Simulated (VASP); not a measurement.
# NaWO3 (Pm-3m) in VASP: relaxation of cell and atoms with r2SCAN

Aim: the relaxation of cell and atoms of NaWO3 with r2SCAN.

All numbers are computed with VASP 6.6.1; they aren't measurements. Logs are shortened: lines on timing, memory, paths and dates and some standing lists are left out, and cuts for length are marked.

**1. The cell of the first run**

Symmetry: Pm-3m, No. 221, cubic system. The conventional cell has a = 3.860 Å, b = 3.860 Å, c = 3.860 Å, α = 90.00°, β = 90.00°, γ = 90.00°. Na (site symmetry m-3m) has 12 O at 2.73 Å and 8 W at 3.34 Å within 3.6 Å. Within 2.6 Å of W (site symmetry m-3m) lie 6 O at 1.93 Å. Within 2.6 Å of O (site symmetry 4/mmm) lie 2 W at 1.93 Å.

**2. Relaxation of cell and atoms, r2SCAN**

The input, POSCAR:

```
NaWO3
1.0
    3.8600000000      0.0000000000      0.0000000000
    0.0000000000      3.8600000000      0.0000000000
    0.0000000000      0.0000000000      3.8600000000
Na W O
1 1 3
Direct
    0.0000000000      0.0000000000      0.0000000000
    0.5000000000      0.5000000000      0.5000000000
    0.5000000000      0.5000000000      0.0000000000
    0.0000000000      0.5000000000      0.5000000000
    0.5000000000      0.0000000000      0.5000000000
```

The input, INCAR.step1:

```
SYSTEM = NaWO3
  ALGO = Normal
  EDIFF = 1E-4
  ENCUT = 600
  GGA = PE
  ISMEAR = -1
  LASPH = .TRUE.
  LCHARG = .FALSE.
  LREAL = .FALSE.
  LWAVE = .TRUE.
  NELM = 100
  PREC = Accurate
  SIGMA = 0.1
```

The input, INCAR.step2:

```
SYSTEM = NaWO3
  ALGO = Normal
  EDIFF = 1E-7
  EDIFFG = -0.01
  ENCUT = 600
  IBRION = 2
  ISIF = 3
  ISMEAR = -1
  ISTART = 1
  LASPH = .TRUE.
  LCHARG = .FALSE.
  LMIXTAU = .TRUE.
  LREAL = .FALSE.
  LWAVE = .FALSE.
  METAGGA = R2SCAN
  NELM = 100
  NSW = 80
  PREC = Accurate
  SIGMA = 0.1
```

The input, KPOINTS:

```
k-points
0
G
  8 8 8
  0 0 0
```

Potentials or basis: VASP PAW PBE potentials, release 64 (Na_pv, W_sv, O).

The run is started by

```console
$ cat potpaw_PBE.64/Na_pv/POTCAR potpaw_PBE.64/W_sv/POTCAR potpaw_PBE.64/O/POTCAR > POTCAR
$ cp INCAR.step1 INCAR
$ mpirun -np 1 vasp_std > vasp.out
$ cp INCAR.step2 INCAR
$ mpirun -np 1 vasp_std > vasp.out
```

OUTCAR:

```text
SYSTEM = NaWO3
   EDIFF = 1E-7
   EDIFFG = -0.01
   ENCUT = 600
   IBRION = 2
   ISIF = 3
   ISMEAR = -1
   ISTART = 1
   LASPH = .TRUE.
   LREAL = .FALSE.
   METAGGA = R2SCAN
   NELM = 100
   NSW = 80
   PREC = Accurate

 ion  position               nearest neighbor table
   1  0.000  0.000  0.000-
   2  0.500  0.500  0.500-   3 1.93   4 1.93   5 1.93   3 1.93   5 1.93   4 1.93
   3  0.500  0.500  0.000-   2 1.93   2 1.93
   4  0.000  0.500  0.500-   2 1.93   2 1.93
   5  0.500  0.000  0.500-   2 1.93   2 1.93

  LATTYP: Found a simple cubic cell.
 ALAT       =     3.8600000000

  Lattice vectors:

 A1 = (   3.8600000000,   0.0000000000,   0.0000000000)
 A2 = (   0.0000000000,   3.8600000000,   0.0000000000)
 A3 = (   0.0000000000,   0.0000000000,   3.8600000000)

Analysis of symmetry for initial positions (statically):
=====================================================================
 Subroutine PRICEL returns:
 Original cell was already a primitive cell.

 Routine SETGRP: Setting up the symmetry group for a
 simple cubic supercell.

 Subroutine GETGRP returns: Found 48 space group operations
 (whereof 48 operations were pure point group operations)
 out of a pool of 48 trial point group operations.

The static configuration has the point symmetry O_h .

Analysis of symmetry for dynamics (positions and initial velocities):
=====================================================================
 Subroutine PRICEL returns:
 Original cell was already a primitive cell.

 Routine SETGRP: Setting up the symmetry group for a
 simple cubic supercell.

 Subroutine GETGRP returns: Found 48 space group operations
 (whereof 48 operations were pure point group operations)
 out of a pool of 48 trial point group operations.

The dynamic configuration has the point symmetry O_h .

 Subroutine INISYM returns: Found 48 space group operations
 (whereof 48 operations are pure point group operations),
 and found     1 'primitive' translations

----------------------------------------------------------------------------------------

                                     Primitive cell

  volume of cell :      57.5125

  direct lattice vectors                    reciprocal lattice vectors
     3.860000000  0.000000000  0.000000000     0.259067358  0.000000000  0.000000000
     0.000000000  3.860000000  0.000000000     0.000000000  0.259067358  0.000000000
     0.000000000  0.000000000  3.860000000     0.000000000  0.000000000  0.259067358

  length of vectors
     3.860000000  3.860000000  3.860000000     0.259067358  0.259067358  0.259067358

  position of ions in fractional coordinates (direct lattice)
     0.000000000  0.000000000  0.000000000
     0.500000000  0.500000000  0.500000000
     0.500000000  0.500000000  0.000000000
     0.000000000  0.500000000  0.500000000
     0.500000000  0.000000000  0.500000000

  ion indices of the primitive-cell ions
   primitive index   ion index
                 1           1
                 2           2
                 3           3
                 4           4
                 5           5

----------------------------------------------------------------------------------------

 KPOINTS: k-points

Automatic generation of k-mesh.
 Grid dimensions read from file:
 generate k-points for:    8    8    8

 Generating k-lattice:

  Cartesian coordinates                     Fractional coordinates (reciprocal lattice)
     0.032383420  0.000000000  0.000000000     0.125000000  0.000000000  0.000000000
     0.000000000  0.032383420  0.000000000     0.000000000  0.125000000  0.000000000
     0.000000000  0.000000000  0.032383420     0.000000000  0.000000000  0.125000000

  Length of vectors
     0.032383420  0.032383420  0.032383420

  Shift w.r.t. Gamma in fractional coordinates (k-lattice)
     0.000000000  0.000000000  0.000000000

 Subroutine IBZKPT returns following result:
 ===========================================

 Found     35 irreducible k-points:

 Following reciprocal coordinates:
            Coordinates               Weight
  0.000000  0.000000  0.000000      1.000000
  0.125000  0.000000  0.000000      6.000000
  0.250000  0.000000  0.000000      6.000000
  0.375000  0.000000  0.000000      6.000000
  0.500000  0.000000  0.000000      3.000000
  0.125000  0.125000  0.000000     12.000000
[... 16 lines left out ...]
  0.375000  0.375000  0.125000     24.000000
  0.500000  0.375000  0.125000     24.000000
 [... further k-points ...]
   k-points           NKPTS =     35   k-points in BZ     NKDIM =     35   number of bands    NBANDS=     23
   number of dos      NEDOS =    301   number of ions     NIONS =      5
   total plane-waves  NPLWV =  32768
   dimension x,y,z NGX =    32 NGY =   32 NGZ =   32
   dimension x,y,z NGXF=    64 NGYF=   64 NGZF=   64
   ions per type =               1   1   3
   NGX,Y,Z   is equivalent  to a cutoff of  13.78, 13.78, 13.78 a.u.
   NGXF,Y,Z  is equivalent  to a cutoff of  27.56, 27.56, 27.56 a.u.
 SYSTEM =  NaWO3
   PREC   = accura    normal or accurate (medium, high low for compatibility)
   ISTART =      1    job   : 0-new  1-cont  2-samecut
   ICHARG =      0    charge: 1-file 2-atom 10-const
   ISPIN  =      1    spin polarized calculation?
   LNONCOLLINEAR =      F non collinear calculations
   LSORBIT =      F    spin-orbit coupling
   LASPH  =      T    aspherical Exc in radial PAW
   ENCUT  =  600.0 eV  44.10 Ry    6.64 a.u.   7.71  7.71  7.71*2*pi/ulx,y,z
   NELM   =    100;   NELMIN=  2; NELMDL=  0     # of ELM steps
   EDIFF  = 0.1E-06   stopping-criterion for ELM
   LREAL  =      F    real-space projection
   EDIFFG = -.1E-01   stopping-criterion for IOM
   NSW    =     80    number of steps for IOM
   IBRION =      2    ionic relax: 0-MD 1-quasi-New 2-CG
   NFREE  =      1    steps in history (QN), initial steepest desc. (CG)
   ISIF   =      3    stress and relaxation
   ISYM   =      2    0-nonsym 1-usesym 2-fastsym
   POTIM  = 0.5000    time-step for ionic-motion
   TEBEG  =    0.0;   TEEND  =   0.0 temperature during run
   PSTRESS=    0.0 pullay stress
   NELECT =      39.0000    total number of electrons
   NUPDOWN=      -1.0000    fix difference up-down
   EMIN   =  10.00;   EMAX   =-10.00  energy-range for DOS
   EFERMI =   0.00;   METHOD = LEGACY
   ISMEAR =    -1;   SIGMA  =   0.10  broadening in eV -4-tet -1-fermi 0-gaus
   EFERMI_NEDOS =   21; number of points for ismear=-14 and -15
   IALGO  =     38    algorithm
   IMIX   =      4    mixing-type and parameters
     AMIX     =   0.40;   BMIX     =  1.00
     AMIX_MAG =   1.60;   BMIX_MAG =  1.00
  volume/ion in A,a.u.               =      11.50        77.62
  Fermi-wavevector in a.u.,A,eV,Ry     =   1.438277  2.717949 28.145548  2.068639
  Thomas-Fermi vector in A             =   2.557261
   LORBIT       =      0    0 simple, 1 ext, 2 COOP (PROOUT), +10 PAW based schemes
   METAGGA = R2SCAN    functional components
   LHFCALC =     F    Hartree Fock is set to
   AEXX    =    0.0000 exact exchange contribution
   IVDW    =     0    specifies the selected vdW correction
   LEPSILON=     F    determine dielectric tensor
   LRPA    =     F    only Hartree local field effects (RPA)
 conjugate gradient relaxation of ions
 non-spin polarized calculation
  energy-cutoff  :      600.00
  volume of cell :       57.51
 maximum number of plane-waves:      1936
 NGX is ok and might be reduce to    32
   NGX = 15   NGY = 15   NGZ = 15

--------------------------------------- Ionic step        1  -------------------------------------------

 number of electron      38.9999992 magnetization

 Free energy of the ion-electron system (eV)
  ---------------------------------------------------
  ext. energy  EPLUGINS =         0.00000000
  ---------------------------------------------------
  free energy    TOTEN  =       -84.24328760 eV

  energy without entropy =      -84.20461274  energy(sigma->0) =      -84.22395017

------------------------ aborting loop because EDIFF is reached ----------------------------------------

  FORCE on cell =-STRESS in cart. coord.  units (eV):
  Direction    XX          YY          ZZ          XY          YZ          ZX
  --------------------------------------------------------------------------------------
  -------------------------------------------------------------------------------------
  Total        1.6812495      1.6812495      1.6812495      0.0000000      0.0000000     -0.0000000
  in kB       46.8361132     46.8361132     46.8361132      0.0000000      0.0000000     -0.0000000
  external PRESSURE =      46.8361132 kB  Pullay stress =       0.0000000 kB

 VOLUME and BASIS-vectors are now :
 -----------------------------------------------------------------------------
  energy-cutoff  :      600.00
  volume of cell :       57.51
      direct lattice vectors                 reciprocal lattice vectors
     3.860000000  0.000000000  0.000000000     0.259067358  0.000000000  0.000000000
     0.000000000  3.860000000  0.000000000     0.000000000  0.259067358  0.000000000
     0.000000000  0.000000000  3.860000000     0.000000000  0.000000000  0.259067358
[... 40 lines left out ...]
 POSITION                                       TOTAL-FORCE (eV/Angst)
 -----------------------------------------------------------------------------------
      0.00000      0.00000      0.00000         0.000000     -0.000000      0.000000
      1.96131      1.96131      1.96131        -0.000000      0.000000      0.000000
      1.96131      1.96131      0.00000         0.000000     -0.000000      0.000000
      0.00000      1.96131      1.96131        -0.000000      0.000000      0.000000
      1.96131      0.00000      1.96131         0.000000      0.000000      0.000000
 -----------------------------------------------------------------------------------
    total drift:                                0.000000     -0.000000     -0.000000

  FREE ENERGIE OF THE ION-ELECTRON SYSTEM (eV)
  ---------------------------------------------------
  free  energy   TOTEN  =       -84.2252977334 eV

  energy  without entropy=      -84.1855434990  energy(sigma->0) =      -84.20542062

--------------------------------------- Ionic step        3  -------------------------------------------

 number of electron      38.9999992 magnetization

 Free energy of the ion-electron system (eV)
  ---------------------------------------------------
  ext. energy  EPLUGINS =         0.00000000
  ---------------------------------------------------
  free energy    TOTEN  =       -84.25957969 eV

  energy without entropy =      -84.22047741  energy(sigma->0) =      -84.24002855

 E-fermi :   6.1086     XC(G=0): -11.5087

 val. band max:        5.5095517611   @ k =   0.1250   0.1250   0.1250
 cond. band min:       6.1190573922   @ k =   0.2500   0.2500   0.0000
 fundamental gap:      0.6095056310
 Fermi energy:         6.1086382303

 k-point     1 :       0.0000    0.0000    0.0000
  band No.  band energies     occupation
      1     -72.4675      2.00000
      2     -36.0262      2.00000
      3     -36.0262      2.00000
      4     -36.0262      2.00000
      5     -19.7693      2.00000
      6     -19.7693      2.00000
[... 15 lines left out ...]
     22       4.4915      2.00000
     23       8.6397      0.00000
[... 575 lines left out ...]
      1     -72.4663      2.00000
      2     -36.1019      2.00000
      3     -36.0900      2.00000
      4     -36.0320      2.00000
      5     -19.7884      2.00000
      6     -19.7836      2.00000
[... 15 lines left out ...]
     22       8.6589      0.00000
     23      11.3299      0.00000

 [... further k-points ...]
[... 5 lines left out ...]
  --------------------------------------------------------------------------------------
  -------------------------------------------------------------------------------------
  Total        0.0015285      0.0015285      0.0015285      0.0000000     -0.0000000      0.0000000
  in kB        0.0417522      0.0417522      0.0417522      0.0000000     -0.0000000      0.0000000
  external PRESSURE =       0.0417522 kB  Pullay stress =       0.0000000 kB

 VOLUME and BASIS-vectors are now :
 -----------------------------------------------------------------------------
  energy-cutoff  :      600.00
  volume of cell :       58.65
      direct lattice vectors                 reciprocal lattice vectors
     3.885346831  0.000000000 -0.000000000     0.257377280 -0.000000000 -0.000000000
     0.000000000  3.885346831  0.000000000    -0.000000000  0.257377280 -0.000000000
     0.000000000  0.000000000  3.885346831     0.000000000 -0.000000000  0.257377280

 POSITION                                       TOTAL-FORCE (eV/Angst)
 -----------------------------------------------------------------------------------
      0.00000      0.00000      0.00000         0.000000     -0.000000      0.000000
      1.94267      1.94267      1.94267        -0.000000      0.000000      0.000000
      1.94267      1.94267      0.00000         0.000000     -0.000000      0.000000
      0.00000      1.94267      1.94267        -0.000000      0.000000      0.000000
      1.94267      0.00000      1.94267         0.000000      0.000000      0.000000
 -----------------------------------------------------------------------------------
    total drift:                                0.000000     -0.000000     -0.000000

  FREE ENERGIE OF THE ION-ELECTRON SYSTEM (eV)
  ---------------------------------------------------
  free  energy   TOTEN  =       -84.2595796862 eV

  energy  without entropy=      -84.2204774129  energy(sigma->0) =      -84.24002855

 reached required accuracy - stopping structural energy minimisation
```

It took 5.7 min on 1 thread of Intel Xeon Platinum 8488C (Sapphire Rapids), shared host; peak memory 0.23 GiB.

What came out:

```yaml
Free_energy: -84.2596 eV
Relaxed_volume: 11.73 Å³/atom
Relaxed_cell: a = 3.885 Å, b = 3.885 Å, c = 3.885 Å, α = 90.00°, β = 90.00°, γ = 90.00°
Space_group_after_relaxing_to_0.1_Å: Pm-3m (No. 221)
Energy_gained_by_relaxing: 3.3 meV/atom
Ionic_steps: 3
Pressure_after_relaxing: 0.0 GPa
Band_gap_on_the_k_mesh: zero (an odd number of electrons rules out a gap without spin polarisation)
```

The path:
```tsv
step	energy change (eV)	largest force (eV/Å)	pressure (GPa)	volume (Å³)
1	0.0000	0.0000	4.68	57.51
2	0.0180	0.0000	-6.25	60.36
3	-0.0163	0.0000	0.00	58.65
```

Final structure:
```
Na W O
1.0
     3.88535    0.00000    0.00000
     0.00000    3.88535    0.00000
     0.00000    0.00000    3.88535
Na W O
1 1 3
Direct
  0.00000 0.00000 0.00000
  0.50000 0.50000 0.50000
  0.50000 0.50000 0.00000
  0.00000 0.50000 0.50000
  0.50000 0.00000 0.50000
```

Caveat: the PAW data sets were made with another functional, which shifts forces and pressure a little; spin-orbit coupling is left out, which moves the levels of the heavy elements; an odd number of electrons without spin polarisation forces a metal; a magnetic or distorted state may lie lower.

The gap in the log of VASP goes by the Fermi energy; the results here count the filled bands.